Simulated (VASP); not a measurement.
# Be3N2 (R3m) in VASP: further runs

Runs on Be3N2. Level: PBEsol. Tasks: single point.

Program: VASP 6.6.1. These are calculated values, not measurements. Logs are shortened: lines on timing, memory, paths and dates and some standing lists are left out, and cuts for length are marked.

## (1) The cell of the first run

The structure is trigonal, space group R3m (No. 160). The conventional cell has a = 2.909 Å, b = 2.909 Å, c = 14.955 Å, α = 90.00°, β = 90.00°, γ = 120.00°. Within 2.3 Å of Be (site symmetry 3m) lie 4 N at 1.69 to 2.25 Å and 3 Be at 2.28 Å. Within 2.3 Å of Be (site symmetry 3m) lie 4 N at 1.70 to 1.89 Å and 3 Be at 2.29 Å. Within 2.3 Å of Be (site symmetry 3m) lie 4 N at 1.73 to 1.82 Å and 6 Be at 2.28 to 2.29 Å. N (site symmetry 3m) has 5 Be at 1.69 to 1.73 Å within 2.2 Å. N (site symmetry 3m) has 7 Be at 1.82 to 2.25 Å within 2.4 Å.

## (2) Single point, PBEsol

INCAR reads:

```
PREC     = Accurate       # precision mode
ENCUT    = 520            # plane-wave cutoff, eV
EDIFF    = 1E-6           # SCF threshold, eV
ISMEAR   = 0              # smearing method
SIGMA    = 0.01           # smearing width, eV
LREAL    = F              # projectors in reciprocal space
LASPH    = T              # aspherical terms in the spheres
NELM     = 60             # most SCF steps
ALGO     = Normal         # electronic algorithm
ISIF     = 2              # what is computed and relaxed
LWAVE    = F              # write WAVECAR
LCHARG   = F              # write CHGCAR
GGA      = PS             # functional
NBANDS   = 16             # bands
```

KPOINTS reads:

```
Automatic mesh
0
Gamma
  8 8 8
```

POSCAR reads:

```
Be3N2
1.0
    1.4544479683      0.8397261320      4.9849507325
   -1.4544479683      0.8397261320      4.9849507325
    0.0000000000     -1.6794522640      4.9849507325
Be N
3 2
Direct
    0.8590010000      0.8590010000      0.8590010000
    0.3176950000      0.3176950000      0.3176950000
    0.0888070000      0.0888070000      0.0888070000
    0.2041630000      0.2041630000      0.2041630000
    0.7084350000      0.7084350000      0.7084350000
```

Potentials or basis: VASP PAW PBE potentials, release 64 (Be, N).

Run with:

```sh
$ cat potpaw_PBE.64/Be/POTCAR potpaw_PBE.64/N/POTCAR > POTCAR
$ mpirun -np 1 vasp_std > vasp.out
```

OUTCAR:

```text
PREC = Accurate
   ENCUT = 520
   EDIFF = 1E-6
   ISMEAR = 0
   LREAL = F
   LASPH = T
   NELM = 60
   ISIF = 2
   GGA = PS

 ion  position               nearest neighbor table
   1  0.859  0.859  0.859-   4 1.69   4 1.69   4 1.69   3 2.28   3 2.28   3 2.28
   2  0.318  0.318  0.318-   4 1.70   5 1.89   5 1.89   5 1.89   3 2.29   3 2.29   3 2.29
   3  0.089  0.089  0.089-   4 1.73   5 1.82   5 1.82   5 1.82   1 2.28   1 2.28   1 2.28   2 2.29
                             2 2.29   2 2.29
   4  0.204  0.204  0.204-   1 1.69   1 1.69   1 1.69   2 1.70   3 1.73
   5  0.708  0.708  0.708-   3 1.82   3 1.82   3 1.82   2 1.89   2 1.89   2 1.89

  LATTYP: Found a trigonal (rhomboedric) cell.
 ALAT       =     5.2602559514
 COS(alpha) =     0.8470981384

  Lattice vectors:

 A1 = (   1.4544479683,   0.8397261320,   4.9849507325)
 A2 = (  -1.4544479683,   0.8397261320,   4.9849507325)
 A3 = (   0.0000000000,  -1.6794522640,   4.9849507325)

Analysis of symmetry for initial positions (statically):
=====================================================================
 Subroutine PRICEL returns:
 Original cell was already a primitive cell.

 Routine SETGRP: Setting up the symmetry group for a
 trigonal (rhombohedral) supercell.

 Subroutine GETGRP returns: Found  6 space group operations
 (whereof  6 operations were pure point group operations)
 out of a pool of 12 trial point group operations.

The static configuration has the point symmetry C_3v.

Analysis of symmetry for dynamics (positions and initial velocities):
=====================================================================
 Subroutine PRICEL returns:
 Original cell was already a primitive cell.

 Routine SETGRP: Setting up the symmetry group for a
 trigonal (rhombohedral) supercell.

 Subroutine GETGRP returns: Found  6 space group operations
 (whereof  6 operations were pure point group operations)
 out of a pool of 12 trial point group operations.

The dynamic configuration has the point symmetry C_3v.

 Subroutine INISYM returns: Found  6 space group operations
 (whereof  6 operations are pure point group operations),
 and found     1 'primitive' translations

----------------------------------------------------------------------------------------

                                     Primitive cell

  volume of cell :      36.5299

  direct lattice vectors                    reciprocal lattice vectors
     1.454447968  0.839726132  4.984950732     0.343773040  0.198477409  0.066867929
    -1.454447968  0.839726132  4.984950732    -0.343773040  0.198477409  0.066867929
     0.000000000 -1.679452264  4.984950732     0.000000000 -0.396954817  0.066867929

  length of vectors
     5.260255951  5.260255951  5.260256050     0.402547519  0.402547519  0.402547447

  position of ions in fractional coordinates (direct lattice)
     0.859001000  0.859001000  0.859001000
     0.317695000  0.317695000  0.317695000
     0.088807000  0.088807000  0.088807000
     0.204163000  0.204163000  0.204163000
     0.708435000  0.708435000  0.708435000

  ion indices of the primitive-cell ions
   primitive index   ion index
                 1           1
                 2           2
                 3           3
                 4           4
                 5           5

----------------------------------------------------------------------------------------

 KPOINTS: Automatic mesh

Automatic generation of k-mesh.
 Grid dimensions read from file:
 generate k-points for:    8    8    8

 Generating k-lattice:

  Cartesian coordinates                     Fractional coordinates (reciprocal lattice)
     0.042971630  0.024809676  0.008358491     0.125000000  0.000000000  0.000000000
    -0.042971630  0.024809676  0.008358491     0.000000000  0.125000000  0.000000000
     0.000000000 -0.049619352  0.008358491     0.000000000  0.000000000  0.125000000

  Length of vectors
     0.050318440  0.050318440  0.050318431

  Shift w.r.t. Gamma in fractional coordinates (k-lattice)
     0.000000000  0.000000000  0.000000000

 Subroutine IBZKPT returns following result:
 ===========================================

 Found     65 irreducible k-points:

 Following reciprocal coordinates:
            Coordinates               Weight
  0.000000  0.000000  0.000000      1.000000
  0.125000 -0.000000  0.000000      6.000000
  0.250000 -0.000000  0.000000      6.000000
  0.375000 -0.000000 -0.000000      6.000000
  0.500000 -0.000000  0.000000      3.000000
  0.125000  0.125000  0.000000      6.000000
[... 16 lines left out ...]
  0.250000  0.125000  0.125000      6.000000
  0.375000  0.125000  0.125000      6.000000
 [... further k-points ...]
   k-points           NKPTS =     65   k-points in BZ     NKDIM =     65   number of bands    NBANDS=     16
   number of dos      NEDOS =    301   number of ions     NIONS =      5
   total plane-waves  NPLWV =  64000
   dimension x,y,z NGX =    40 NGY =   40 NGZ =   40
   dimension x,y,z NGXF=    80 NGYF=   80 NGZF=   80
   ions per type =               3   2
   NGX,Y,Z   is equivalent  to a cutoff of  12.64, 12.64, 12.64 a.u.
   NGXF,Y,Z  is equivalent  to a cutoff of  25.28, 25.28, 25.28 a.u.
 SYSTEM =  unknown system
   PREC   = accura    normal or accurate (medium, high low for compatibility)
   ISTART =      0    job   : 0-new  1-cont  2-samecut
   ICHARG =      2    charge: 1-file 2-atom 10-const
   ISPIN  =      1    spin polarized calculation?
   LNONCOLLINEAR =      F non collinear calculations
   LSORBIT =      F    spin-orbit coupling
   LASPH  =      T    aspherical Exc in radial PAW
   ENCUT  =  520.0 eV  38.22 Ry    6.18 a.u.   9.78  9.78  9.78*2*pi/ulx,y,z
   NELM   =     60;   NELMIN=  2; NELMDL= -5     # of ELM steps
   EDIFF  = 0.1E-05   stopping-criterion for ELM
   LREAL  =      F    real-space projection
   EDIFFG = 0.1E-04   stopping-criterion for IOM
   NSW    =      0    number of steps for IOM
   IBRION =     -1    ionic relax: 0-MD 1-quasi-New 2-CG
   NFREE  =      0    steps in history (QN), initial steepest desc. (CG)
   ISIF   =      2    stress and relaxation
   ISYM   =      2    0-nonsym 1-usesym 2-fastsym
   POTIM  = 0.5000    time-step for ionic-motion
   TEBEG  =    0.0;   TEEND  =   0.0 temperature during run
   PSTRESS=    0.0 pullay stress
   NELECT =      16.0000    total number of electrons
   NUPDOWN=      -1.0000    fix difference up-down
   EMIN   =  10.00;   EMAX   =-10.00  energy-range for DOS
   EFERMI =   0.00;   METHOD = LEGACY
   ISMEAR =     0;   SIGMA  =   0.01  broadening in eV -4-tet -1-fermi 0-gaus
   EFERMI_NEDOS =   21; number of points for ismear=-14 and -15
   IALGO  =     38    algorithm
   IMIX   =      4    mixing-type and parameters
     AMIX     =   0.40;   BMIX     =  1.00
     AMIX_MAG =   1.60;   BMIX_MAG =  1.00
  volume/ion in A,a.u.               =       7.31        49.30
  Fermi-wavevector in a.u.,A,eV,Ry     =   1.243270  2.349440 21.030806  1.545721
  Thomas-Fermi vector in A             =   2.377588
   LORBIT       =      0    0 simple, 1 ext, 2 COOP (PROOUT), +10 PAW based schemes
   GGA     = PS    functional components
   LHFCALC =     F    Hartree Fock is set to
   AEXX    =    0.0000 exact exchange contribution
   IVDW    =     0    specifies the selected vdW correction
   LEPSILON=     F    determine dielectric tensor
   LRPA    =     F    only Hartree local field effects (RPA)
 non-spin polarized calculation
 Gauss-broadening in eV      SIGMA  =   0.01
  energy-cutoff  :      520.00
  volume of cell :       36.53
 maximum number of plane-waves:      1006
   NGX = 19   NGY = 19   NGZ = 19

 number of electron      16.0000001 magnetization

 Free energy of the ion-electron system (eV)
  ---------------------------------------------------
  ext. energy  EPLUGINS =         0.00000000
  ---------------------------------------------------
  free energy    TOTEN  =       -34.58075133 eV

  energy without entropy =      -34.58075133  energy(sigma->0) =      -34.58075133

 E-fermi :   5.3215     XC(G=0): -11.2305

 val. band max:        5.2239671935   @ k =   0.0000   0.0000   0.0000
 cond. band min:       7.8082050335   @ k =   0.5000   0.5000   0.0000
 fundamental gap:      2.5842378400
 Fermi energy:         5.3214887878

 k-point     1 :       0.0000    0.0000    0.0000
  band No.  band energies     occupation
      1     -10.7059      2.00000
      2      -8.6764      2.00000
      3      -1.9720      2.00000
      4       4.1088      2.00000
      5       4.1088      2.00000
      6       4.8055      2.00000
[... 8 lines left out ...]
     15      16.4169      0.00000
     16      16.9661      0.00000

 k-point     2 :       0.1250   -0.0000    0.0000
  band No.  band energies     occupation
      1     -10.4932      2.00000
      2      -8.5555      2.00000
      3      -1.6961      2.00000
      4       3.0942      2.00000
      5       3.7948      2.00000
      6       4.2474      2.00000
[... 8 lines left out ...]
     15      17.0759      0.00000
     16      18.1693      0.00000

 k-point     3 :       0.2500   -0.0000    0.0000
  band No.  band energies     occupation
      1      -9.8911      2.00000
      2      -8.2532      2.00000
      3      -0.9303      2.00000
      4       1.0973      2.00000
      5       2.4780      2.00000
      6       3.1513      2.00000
[... 8 lines left out ...]
     15      17.5142      0.00000
     16      18.0847      0.00000

 k-point     4 :       0.3750   -0.0000   -0.0000
  band No.  band energies     occupation
      1      -9.0470      2.00000
      2      -7.9962      2.00000
      3      -0.9326      2.00000
      4       0.4781      2.00000
      5       1.0102      2.00000
      6       2.6189      2.00000
[... 8 lines left out ...]
     15      17.9359      0.00000
     16      17.9563      0.00000
[... 324 lines left out ...]
 k-point    22 :       0.1250    0.1250    0.1250
  band No.  band energies     occupation
      1     -10.6622      2.00000
      2      -8.7745      2.00000
      3      -1.7600      2.00000
      4       4.1314      2.00000
      5       4.1314      2.00000
      6       4.4330      2.00000
[... 8 lines left out ...]
     15      16.4660      0.00000
     16      16.9495      0.00000

 k-point    23 :       0.2500    0.1250    0.1250
  band No.  band energies     occupation
      1     -10.4225      2.00000
      2      -8.7045      2.00000
      3      -1.3678      2.00000
      4       3.0185      2.00000
      5       3.9119      2.00000
      6       3.9854      2.00000
[... 8 lines left out ...]
     15      17.1445      0.00000
     16      18.0220      0.00000

 k-point    24 :       0.3750    0.1250    0.1250
  band No.  band energies     occupation
      1      -9.8008      2.00000
      2      -8.4175      2.00000
      3      -0.6300      2.00000
      4       1.1152      2.00000
      5       2.5351      2.00000
      6       3.2391      2.00000
[... 8 lines left out ...]
     15      17.3839      0.00000
     16      17.7745      0.00000

 [... further k-points ...]
[... 5 lines left out ...]
  --------------------------------------------------------------------------------------
  -------------------------------------------------------------------------------------
  Total       -3.3547611     -3.3547627     -3.1193905     -0.0000000     -0.0000000      0.0000000
  in kB     -147.1377790   -147.1378512   -136.8145702     -0.0000000     -0.0000000      0.0000000
  external PRESSURE =    -143.6967335 kB  Pullay stress =       0.0000000 kB

 VOLUME and BASIS-vectors are now :
 -----------------------------------------------------------------------------
  energy-cutoff  :      520.00
  volume of cell :       36.53
      direct lattice vectors                 reciprocal lattice vectors
     1.454447968  0.839726132  4.984950732     0.343773040  0.198477409  0.066867929
    -1.454447968  0.839726132  4.984950732    -0.343773040  0.198477409  0.066867929
     0.000000000 -1.679452264  4.984950732     0.000000000 -0.396954817  0.066867929

 POSITION                                       TOTAL-FORCE (eV/Angst)
 -----------------------------------------------------------------------------------
      0.00000      0.00000     12.84623         0.000000      0.000000      0.094062
      0.00000      0.00000      4.75108         0.000000      0.000000     -0.166504
      0.00000      0.00000      1.32810         0.000000     -0.000000      0.105238
      0.00000      0.00000      3.05323         0.000000      0.000000     -0.095277
      0.00000      0.00000     10.59454         0.000000     -0.000000      0.062482
 -----------------------------------------------------------------------------------
    total drift:                                0.000000     -0.000010      0.000365

  FREE ENERGIE OF THE ION-ELECTRON SYSTEM (eV)
  ---------------------------------------------------
  free  energy   TOTEN  =       -34.5807513258 eV

  energy  without entropy=      -34.5807513258  energy(sigma->0) =      -34.58075133
```

Run time: 78 s. Hardware: 1 thread of AMD EPYC 7R13 (Zen 3), shared host; peak memory 0.2 GiB.

Results:

```yaml
Free_energy: -34.5808 eV
Pressure: -14.4 GPa
Largest_force: 0.167 eV/Å
Band_gap_on_the_k_mesh: 2.58 eV (least direct gap 3.57 eV)
```

Forces in eV/Å, atoms in the order of the input:
```
Be   0.000  0.000  0.094
Be   0.000  0.000 -0.167
Be   0.000  0.000  0.105
N    0.000  0.000 -0.095
N    0.000  0.000  0.062
```

Caveat: the cell stands under tension; the PAW data sets were made with another functional, which shifts forces and pressure a little.

## (3) Single point, PBEsol

This run uses another cell than the first one, of 7.48 Å³/atom.

INCAR reads:

```
SYSTEM = Be3N2
PREC = Accurate ; ENCUT = 520
EDIFF = 1E-6 ; ISMEAR = 0
SIGMA = 0.01 ; LREAL = .FALSE.
LASPH = .TRUE. ; NELM = 80
ALGO = Normal ; ISIF = 2
LWAVE = .FALSE. ; LCHARG = .FALSE.
GGA = PS ; NBANDS = 16
```

KPOINTS reads:

```
regular mesh
0
G
  8 8 8
  0 0 0
```

POSCAR, as its differences from that of step 2:

```diff
@@ -2,5 +2,5 @@
 1.0
-    1.4544479683      0.8397261320      4.9849507325
-   -1.4544479683      0.8397261320      4.9849507325
-    0.0000000000     -1.6794522640      4.9849507325
+    1.4656364693      0.8461858176      5.0232980143
+   -1.4656364693      0.8461858176      5.0232980143
+    0.0000000000     -1.6923716353      5.0232980143
 Be N
```

Potentials or basis: VASP PAW PBE potentials, release 64 (Be, N).

Run with:

```sh
$ cat potpaw_PBE.64/Be/POTCAR potpaw_PBE.64/N/POTCAR > POTCAR
$ mpirun -np 1 vasp_std > vasp.out
```

Wall time 84 s (1 thread of AMD EPYC 7R13 (Zen 3), shared host); peak memory 0.2 GiB.

Results (log left out):

| Property | Result |
| --- | --- |
| Free energy | -34.4954 eV |
| Pressure | -18.0 GPa |
| Largest force | 0.203 eV/Å |
| Band gap on the k mesh | 2.57 eV (least direct gap 3.53 eV) |

Forces in eV/Å, atoms in the order of the input:
```
Be   0.000  0.000  0.119
Be   0.000  0.000 -0.203
Be   0.000  0.000  0.127
N    0.000  0.000 -0.124
N    0.000  0.000  0.081
```

Stress tensor (GPa, compression positive):
```
-18.46   0.00   0.00
  0.00 -18.46   0.00
  0.00   0.00 -17.03
```

Levels at points of the mesh, in eV from the valence-band top:
```
           k point  band 6  band 7  band 8  band 9  band 10  band 11
(0.00, 0.00, 0.00)   -0.41    0.00    0.00    4.98     7.07     7.89
(0.50, 0.00, 0.00)   -2.83   -2.74   -1.90    5.09     6.19     9.40
(0.50, 0.50, 0.00)   -3.19   -1.22   -0.96    2.57     7.22     7.82
(0.50, 0.50, 0.50)   -0.89   -0.31   -0.31    5.94     7.85     8.59
```

Caveat: the cell stands under tension; the PAW data sets were made with another functional, which shifts forces and pressure a little. A k mesh can miss the band edges.
